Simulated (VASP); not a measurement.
# TmB4 (Pm-3m) in VASP: further runs

Runs on TmB4. Level: PBE. Tasks: single point.

Everything below comes from runs of VASP 6.6.1. Logs are shortened: lines on timing, memory, paths and dates and some standing lists are left out, and cuts for length are marked.

## 1. The cell of the first run

The structure is cubic, space group Pm-3m (No. 221). The conventional cell has a = 3.675 Å, b = 3.675 Å, c = 3.675 Å, α = 90.00°, β = 90.00°, γ = 90.00°. Tm (site symmetry m-3m) has 20 B at 2.60 to 3.18 Å within 3.4 Å. B (site symmetry m-3m) has 6 B at 1.84 Å within 2.4 Å. B (site symmetry 4/mmm) has 2 B at 1.84 Å within 2.4 Å.

The cell was built from a structure type or drawn by symmetry, and may not be a known phase.

## 2. Single point, PBE

File INCAR:

```
PREC = Accurate
ENCUT = 500
EDIFF = 1E-6
ISMEAR = 0
SIGMA = 0.2
LREAL = False
LASPH = True
NELM = 200
ALGO = Normal
ISIF = 2
LWAVE = False
LCHARG = True
GGA = PE
LELF = True
LVHAR = True
NBANDS = 18
GGA_COMPAT = False
LMAXMIX = 6
```

File KPOINTS:

```
regular mesh
0
Gamma
  4 4 4
```

File POSCAR:

```
TmB4
1.0
    3.6750708135      0.0000000000      0.0000000000
    0.0000000000      3.6750708135      0.0000000000
    0.0000000000      0.0000000000      3.6750708135
Tm B
1 4
Direct
    0.0000000000      0.0000000000      0.0000000000
    0.5000000000      0.5000000000      0.5000000000
    0.0000000000      0.5000000000      0.5000000000
    0.5000000000      0.0000000000      0.5000000000
    0.5000000000      0.5000000000      0.0000000000
```

Potentials or basis: VASP PAW PBE potentials, release 64 (Tm_3, B), 4f in core.

Started as:

```bash
$ cat potpaw_PBE.64/Tm_3/POTCAR potpaw_PBE.64/B/POTCAR > POTCAR
$ mpirun -np 1 vasp_std > vasp.out
```

OUTCAR:

```text
PREC = Accurate
   ENCUT = 500
   EDIFF = 1E-6
   ISMEAR = 0
   LREAL = False
   LASPH = True
   NELM = 200
   ISIF = 2
   GGA = PE

 ion  position               nearest neighbor table
   1  0.000  0.000  0.000-   3 2.60   4 2.60   5 2.60   3 2.60   4 2.60   3 2.60   5 2.60   3 2.60
                             4 2.60   5 2.60   4 2.60   5 2.60
   2  0.500  0.500  0.500-   3 1.84   4 1.84   5 1.84   5 1.84   4 1.84   3 1.84
   3  0.000  0.500  0.500-   2 1.84   2 1.84   1 2.60   1 2.60   1 2.60   1 2.60
   4  0.500  0.000  0.500-   2 1.84   2 1.84   1 2.60   1 2.60   1 2.60   1 2.60
   5  0.500  0.500  0.000-   2 1.84   2 1.84   1 2.60   1 2.60   1 2.60   1 2.60

  LATTYP: Found a simple cubic cell.
 ALAT       =     3.6750708135

  Lattice vectors:

 A1 = (   3.6750708135,   0.0000000000,   0.0000000000)
 A2 = (   0.0000000000,   3.6750708135,   0.0000000000)
 A3 = (   0.0000000000,   0.0000000000,   3.6750708135)

Analysis of symmetry for initial positions (statically):
=====================================================================
 Subroutine PRICEL returns:
 Original cell was already a primitive cell.

 Routine SETGRP: Setting up the symmetry group for a
 simple cubic supercell.

 Subroutine GETGRP returns: Found 48 space group operations
 (whereof 48 operations were pure point group operations)
 out of a pool of 48 trial point group operations.

The static configuration has the point symmetry O_h .

Analysis of symmetry for dynamics (positions and initial velocities):
=====================================================================
 Subroutine PRICEL returns:
 Original cell was already a primitive cell.

 Routine SETGRP: Setting up the symmetry group for a
 simple cubic supercell.

 Subroutine GETGRP returns: Found 48 space group operations
 (whereof 48 operations were pure point group operations)
 out of a pool of 48 trial point group operations.

The dynamic configuration has the point symmetry O_h .

 Subroutine INISYM returns: Found 48 space group operations
 (whereof 48 operations are pure point group operations),
 and found     1 'primitive' translations

----------------------------------------------------------------------------------------

                                     Primitive cell

  volume of cell :      49.6360

  direct lattice vectors                    reciprocal lattice vectors
     3.675070814  0.000000000  0.000000000     0.272103600  0.000000000  0.000000000
[... 81 lines left out ...]
   IBRION =     -1    ionic relax: 0-MD 1-quasi-New 2-CG
   NFREE  =      0    steps in history (QN), initial steepest desc. (CG)
   ISIF   =      2    stress and relaxation
   ISYM   =      2    0-nonsym 1-usesym 2-fastsym
   POTIM  = 0.5000    time-step for ionic-motion
   TEBEG  =    0.0;   TEEND  =   0.0 temperature during run
   PSTRESS=    0.0 pullay stress
   NELECT =      21.0000    total number of electrons
   NUPDOWN=      -1.0000    fix difference up-down
   EMIN   =  10.00;   EMAX   =-10.00  energy-range for DOS
   EFERMI =   0.00;   METHOD = LEGACY
   ISMEAR =     0;   SIGMA  =   0.20  broadening in eV -4-tet -1-fermi 0-gaus
   EFERMI_NEDOS =   21; number of points for ismear=-14 and -15
   IALGO  =     38    algorithm
   IMIX   =      4    mixing-type and parameters
     AMIX     =   0.40;   BMIX     =  1.00
     AMIX_MAG =   1.60;   BMIX_MAG =  1.00
  volume/ion in A,a.u.               =       9.93        66.99
  Fermi-wavevector in a.u.,A,eV,Ry     =   1.228992  2.322457 20.550514  1.510420
  Thomas-Fermi vector in A             =   2.363896
   LORBIT       =      0    0 simple, 1 ext, 2 COOP (PROOUT), +10 PAW based schemes
   GGA     = PE    functional components
   LHFCALC =     F    Hartree Fock is set to
   AEXX    =    0.0000 exact exchange contribution
   IVDW    =     0    specifies the selected vdW correction
   LEPSILON=     F    determine dielectric tensor
   LRPA    =     F    only Hartree local field effects (RPA)
 non-spin polarized calculation
 Gauss-broadening in eV      SIGMA  =   0.20
  energy-cutoff  :      500.00
  volume of cell :       49.64
 maximum number of plane-waves:      1328
 NGX is ok and might be reduce to    28
   NGX = 13   NGY = 13   NGZ = 13

 number of electron      21.0000000 magnetization

 Free energy of the ion-electron system (eV)
  ---------------------------------------------------
  ext. energy  EPLUGINS =         0.00000000
  ---------------------------------------------------
  free energy    TOTEN  =       -27.17937409 eV

  energy without entropy =      -27.12253364  energy(sigma->0) =      -27.15095386

 E-fermi :   6.1737     XC(G=0): -11.8621

 val. band max:        6.1438625655   @ k =   0.2500   0.0000   0.0000
 cond. band min:       6.2051123243   @ k =   0.2500   0.2500   0.2500
 fundamental gap:      0.0612497588
 Fermi energy:         6.1737092206

 k-point     1 :       0.0000    0.0000    0.0000
  band No.  band energies     occupation
      1     -18.1301      2.00000
      2     -18.1301      2.00000
      3     -18.1301      2.00000
      4      -7.8122      2.00000
      5       0.1329      2.00000
      6       0.1329      2.00000
[... 187 lines left out ...]
      5      -2.5164      2.00000
      6      -2.5164      2.00000
[... 10 lines left out ...]
     17      12.1109      0.00000
     18      12.1122      0.00000

------------------------ aborting loop because EDIFF is reached ----------------------------------------

  FORCE on cell =-STRESS in cart. coord.  units (eV):
  Direction    XX          YY          ZZ          XY          YZ          ZX
  --------------------------------------------------------------------------------------
  -------------------------------------------------------------------------------------
  Total        0.0027384      0.0027384      0.0027384      0.0000000      0.0000000     -0.0000000
  in kB        0.0883927      0.0883927      0.0883927      0.0000000      0.0000000     -0.0000000
  external PRESSURE =       0.0883927 kB  Pullay stress =       0.0000000 kB

 VOLUME and BASIS-vectors are now :
 -----------------------------------------------------------------------------
  energy-cutoff  :      500.00
  volume of cell :       49.64
      direct lattice vectors                 reciprocal lattice vectors
     3.675070814  0.000000000  0.000000000     0.272103600  0.000000000  0.000000000
     0.000000000  3.675070814  0.000000000     0.000000000  0.272103600  0.000000000
     0.000000000  0.000000000  3.675070814     0.000000000  0.000000000  0.272103600

 POSITION                                       TOTAL-FORCE (eV/Angst)
 -----------------------------------------------------------------------------------
      0.00000      0.00000      0.00000         0.000000      0.000000      0.000000
      1.83754      1.83754      1.83754         0.000000      0.000000      0.000000
      0.00000      1.83754      1.83754         0.000000      0.000000      0.000000
      1.83754      0.00000      1.83754         0.000000      0.000000      0.000000
      1.83754      1.83754      0.00000         0.000000      0.000000      0.000000
 -----------------------------------------------------------------------------------
    total drift:                                0.000000      0.000000      0.000000

  FREE ENERGIE OF THE ION-ELECTRON SYSTEM (eV)
  ---------------------------------------------------
  free  energy   TOTEN  =       -27.1793740868 eV

  energy  without entropy=      -27.1225336382  energy(sigma->0) =      -27.15095386
```

Wall time 14 s (1 thread of AMD EPYC 7R43 (Zen 3), shared host); peak memory 0.12 GiB.

What came out:

| Quantity | Value |
| --- | --- |
| Free energy | -27.1794 eV |
| Pressure | 0.0 GPa |
| Band gap on the k mesh | zero (an odd number of electrons rules out a gap without spin polarisation) |

Caveat: the k points lie up to 0.43 Å⁻¹ apart, too coarse for converged energies and pressures of a metal; spin-orbit coupling is left out, which moves the levels of the heavy elements; the 4f electrons are frozen in the core, so they carry no moment and show no levels.

## 3. Single point, PBE

This run uses another cell than the first one, of 9.86 Å³/atom.

File INCAR:

```
SYSTEM = TmB4
  PREC = Accurate
  ENCUT = 500
  EDIFF = 1E-6
  ISMEAR = 0
  SIGMA = 0.2
  LREAL = .False.
  LASPH = .True.
  NELM = 200
  ALGO = Normal
  ISIF = 2
  LWAVE = .False.
  LCHARG = .False.
  GGA = PE
  NBANDS = 18
  GGA_COMPAT = .False.
  LMAXMIX = 6
```

File KPOINTS:

```
Automatic mesh
0
Gamma
  4 4 4
  0 0 0
```

File POSCAR:

```
TmB4
1.0
    3.6662702462      0.0000000000      0.0000000000
    0.0000000000      3.6662702462      0.0000000000
    0.0000000000      0.0000000000      3.6662702462
Tm B
1 4
Direct
    0.5000000000      0.5000000000      0.5000000000
    0.5000000000      0.0000000000      0.0000000000
    0.0000000000      0.5000000000      0.0000000000
    0.0000000000      0.0000000000      0.5000000000
    0.0000000000      0.0000000000      0.0000000000
```

Potentials or basis: VASP PAW PBE potentials, release 64 (Tm_3, B), 4f in core.

Started as:

```bash
$ cat potpaw_PBE.64/Tm_3/POTCAR potpaw_PBE.64/B/POTCAR > POTCAR
$ mpirun -np 1 vasp_std > vasp.out
```

It took 17 s on 1 thread of AMD EPYC 7R43 (Zen 3), shared host; peak memory 0.12 GiB.

Results (log left out):

```yaml
Free_energy: -27.1780 eV
Pressure: 1.1 GPa
Band_gap_on_the_k_mesh: zero (an odd number of electrons rules out a gap without spin polarisation)
```

Levels at points of the mesh, in eV from the Fermi level:
| k point | band 6 | band 7 | band 8 | band 9 | band 10 | band 11 | band 12 | band 13 | band 14 | band 15 |
| --- | --- | --- | --- | --- | --- | --- | --- | --- | --- | --- |
| (0.00, 0.00, 0.00) | -6.08 | -6.08 | -4.62 | -4.62 | 0.28 | 2.28 | 2.28 | 2.28 | 3.67 | 3.67 |
| (0.50, 0.00, 0.00) | -6.04 | -6.04 | -2.53 | -2.52 | -0.34 | 0.29 | 0.29 | 1.28 | 1.28 | 1.78 |
| (0.50, 0.50, 0.00) | -8.48 | -5.68 | -4.77 | -1.86 | -1.86 | -1.84 | 1.83 | 1.83 | 3.96 | 4.46 |
| (0.50, 0.50, 0.50) | -8.73 | -8.73 | -3.25 | -3.25 | -3.25 | 4.67 | 4.67 | 5.15 | 5.15 | 5.15 |

Caveat: the k points lie up to 0.43 Å⁻¹ apart, too coarse for converged energies and pressures of a metal; spin-orbit coupling is left out, which moves the levels of the heavy elements; the 4f electrons are frozen in the core, so they carry no moment and show no levels. Spin polarisation is off, so any magnetic state and its effect on volume and gap are missing.

## 4. Single point, PBE

This run uses another cell than the first one, of 19.19 Å³/atom.

File INCAR:

```
PREC = Accurate
ENCUT = 500
EDIFF = 1E-6
ISMEAR = 0
SIGMA = 0.2
LREAL = F
LASPH = T
NELM = 200
ALGO = Normal
ISIF = 2
LWAVE = F
LCHARG = F
GGA = PE
NBANDS = 18
GGA_COMPAT = F
LMAXMIX = 6
```

File KPOINTS:

```
regular mesh
0
Gamma
  4 4 4
```

File POSCAR:

```
TmB4
1.0
    4.5781601146      0.0000000000      0.0000000000
    0.0000000000      4.5781601146      0.0000000000
    0.0000000000      0.0000000000      4.5781601146
Tm B
1 4
Direct
    0.5000000000      0.5000000000      0.5000000000
    0.0000000000      0.5000000000      0.5000000000
    0.5000000000      0.5000000000      0.0000000000
    0.5000000000      0.0000000000      0.5000000000
    0.0000000000      0.0000000000      0.0000000000
```

Potentials or basis: VASP PAW PBE potentials, release 64 (Tm_3, B), 4f in core.

Started as:

```bash
$ cat potpaw_PBE.64/Tm_3/POTCAR potpaw_PBE.64/B/POTCAR > POTCAR
$ mpirun -np 1 vasp_std > vasp.out
```

OUTCAR:

```text
PREC = Accurate
   ENCUT = 500
   EDIFF = 1E-6
   ISMEAR = 0
   LREAL = F
   LASPH = T
   NELM = 200
   ISIF = 2
   GGA = PE

 ion  position               nearest neighbor table
   1  0.500  0.500  0.500-   2 2.29   3 2.29   4 2.29   3 2.29   4 2.29   2 2.29
   2  0.000  0.500  0.500-   1 2.29   1 2.29
   3  0.500  0.500  0.000-   1 2.29   1 2.29
   4  0.500  0.000  0.500-   1 2.29   1 2.29
   5  0.000  0.000  0.000-

  LATTYP: Found a simple cubic cell.
[... 394 lines left out ...]
  Direction    XX          YY          ZZ          XY          YZ          ZX
  --------------------------------------------------------------------------------------
  -------------------------------------------------------------------------------------
  Total        0.8368451      0.8368451      0.8368451      0.0000000     -0.0000000      0.0000000
  in kB       13.9727778     13.9727778     13.9727778      0.0000000     -0.0000000      0.0000000
  external PRESSURE =      13.9727778 kB  Pullay stress =       0.0000000 kB

 VOLUME and BASIS-vectors are now :
 -----------------------------------------------------------------------------
  energy-cutoff  :      500.00
  volume of cell :       95.96
      direct lattice vectors                 reciprocal lattice vectors
     4.578160115  0.000000000  0.000000000     0.218428359  0.000000000  0.000000000
     0.000000000  4.578160115  0.000000000     0.000000000  0.218428359  0.000000000
     0.000000000  0.000000000  4.578160115     0.000000000  0.000000000  0.218428359

 POSITION                                       TOTAL-FORCE (eV/Angst)
 -----------------------------------------------------------------------------------
      2.28908      2.28908      2.28908         0.000000      0.000000      0.000000
      0.00000      2.28908      2.28908         0.000000      0.000000      0.000000
      2.28908      2.28908      0.00000         0.000000      0.000000      0.000000
      2.28908      0.00000      2.28908         0.000000      0.000000      0.000000
      0.00000      0.00000      0.00000         0.000000      0.000000      0.000000
 -----------------------------------------------------------------------------------
    total drift:                                0.000000      0.000000      0.000000

  FREE ENERGIE OF THE ION-ELECTRON SYSTEM (eV)
  ---------------------------------------------------
  free  energy   TOTEN  =       -15.8702724128 eV

  energy  without entropy=      -15.8084021031  energy(sigma->0) =      -15.83933726
```

OSZICAR:

```text
N       E                     dE             d eps       ncg     rms          rms(c)
DAV:   1     0.839455821165E+02    0.83946E+02   -0.85735E+03   360   0.983E+02
DAV:   2    -0.974038179998E+01   -0.93686E+02   -0.90202E+02   424   0.262E+02
DAV:   3    -0.165384481767E+02   -0.67981E+01   -0.63484E+01   544   0.479E+01
DAV:   4    -0.168539080443E+02   -0.31546E+00   -0.30788E+00   576   0.108E+01
DAV:   5    -0.168649830521E+02   -0.11075E-01   -0.11050E-01   520   0.178E+00    0.378E+01
DAV:   6    -0.158468005940E+02    0.10182E+01   -0.38370E+00   604   0.743E+00    0.147E+01
DAV:   7    -0.158681940473E+02   -0.21393E-01   -0.40047E-01   534   0.260E+00    0.637E+00
DAV:   8    -0.158702202238E+02   -0.20262E-02   -0.36601E-02   472   0.911E-01    0.367E-01
DAV:   9    -0.158702476787E+02   -0.27455E-04   -0.32378E-03   598   0.342E-01    0.753E-02
DAV:  10    -0.158702576390E+02   -0.99602E-05   -0.29993E-04   516   0.102E-01    0.377E-02
DAV:  11    -0.158702721966E+02   -0.14558E-04   -0.28672E-05   482   0.350E-02    0.555E-03
DAV:  12    -0.158702724128E+02   -0.21621E-06   -0.24310E-06   456   0.102E-02
   1 F= -.15870272E+02 E0= -.15839337E+02  d E =-.618703E-01
```

stdout:

```text
POSCAR found type information on POSCAR TmB
 POSCAR found :  2 types and       5 ions
 scaLAPACK will be used
 LDA part: xc-table for (Slater+PW92), standard interpolation
 POSCAR, INCAR and KPOINTS ok, starting setup
 FFT: planning ... GRIDC
 FFT: planning ... GRID_SOFT
 FFT: planning ... GRID
 WAVECAR not read
 entering main loop
```

Wall time 27 s (1 thread of AMD EPYC 7R43 (Zen 3), shared host); peak memory 0.17 GiB.

Results:

```
Free energy            : -15.8703 eV
Pressure               : 1.4 GPa
Band gap on the k mesh : zero (an odd number of electrons rules out a gap without spin polarisation)
```

Caveat: spin-orbit coupling is left out, which moves the levels of the heavy elements; the 4f electrons are frozen in the core, so they carry no moment and show no levels.

## 5. Overview

| cell | gap on the mesh (eV) | pressure (GPa) |
| --- | --- | --- |
| a = 3.675 Å, 5 atoms, atomic positions A | none | 0.0 |
| a = 3.666 Å, 5 atoms, atomic positions A | none | 1.1 |
| a = 4.578 Å, 5 atoms, atomic positions B | none | 1.4 |

Alike in all rows: task single point; level PBE; potentials or basis VASP PAW PBE potentials, release 64 (Tm_3, B), 4f in core; no spin polarisation; k mesh 4 × 4 × 4; cutoff (eV) 500; smearing gaussian 0.2 eV.

Caveats: some runs use coarse meshes; spin-orbit coupling is left out, which moves the levels of the heavy elements; the 4f electrons are frozen in the core, so they carry no moment and show no levels.

Total energies depend on the potentials used, so only differences within one code and one set of settings carry meaning.
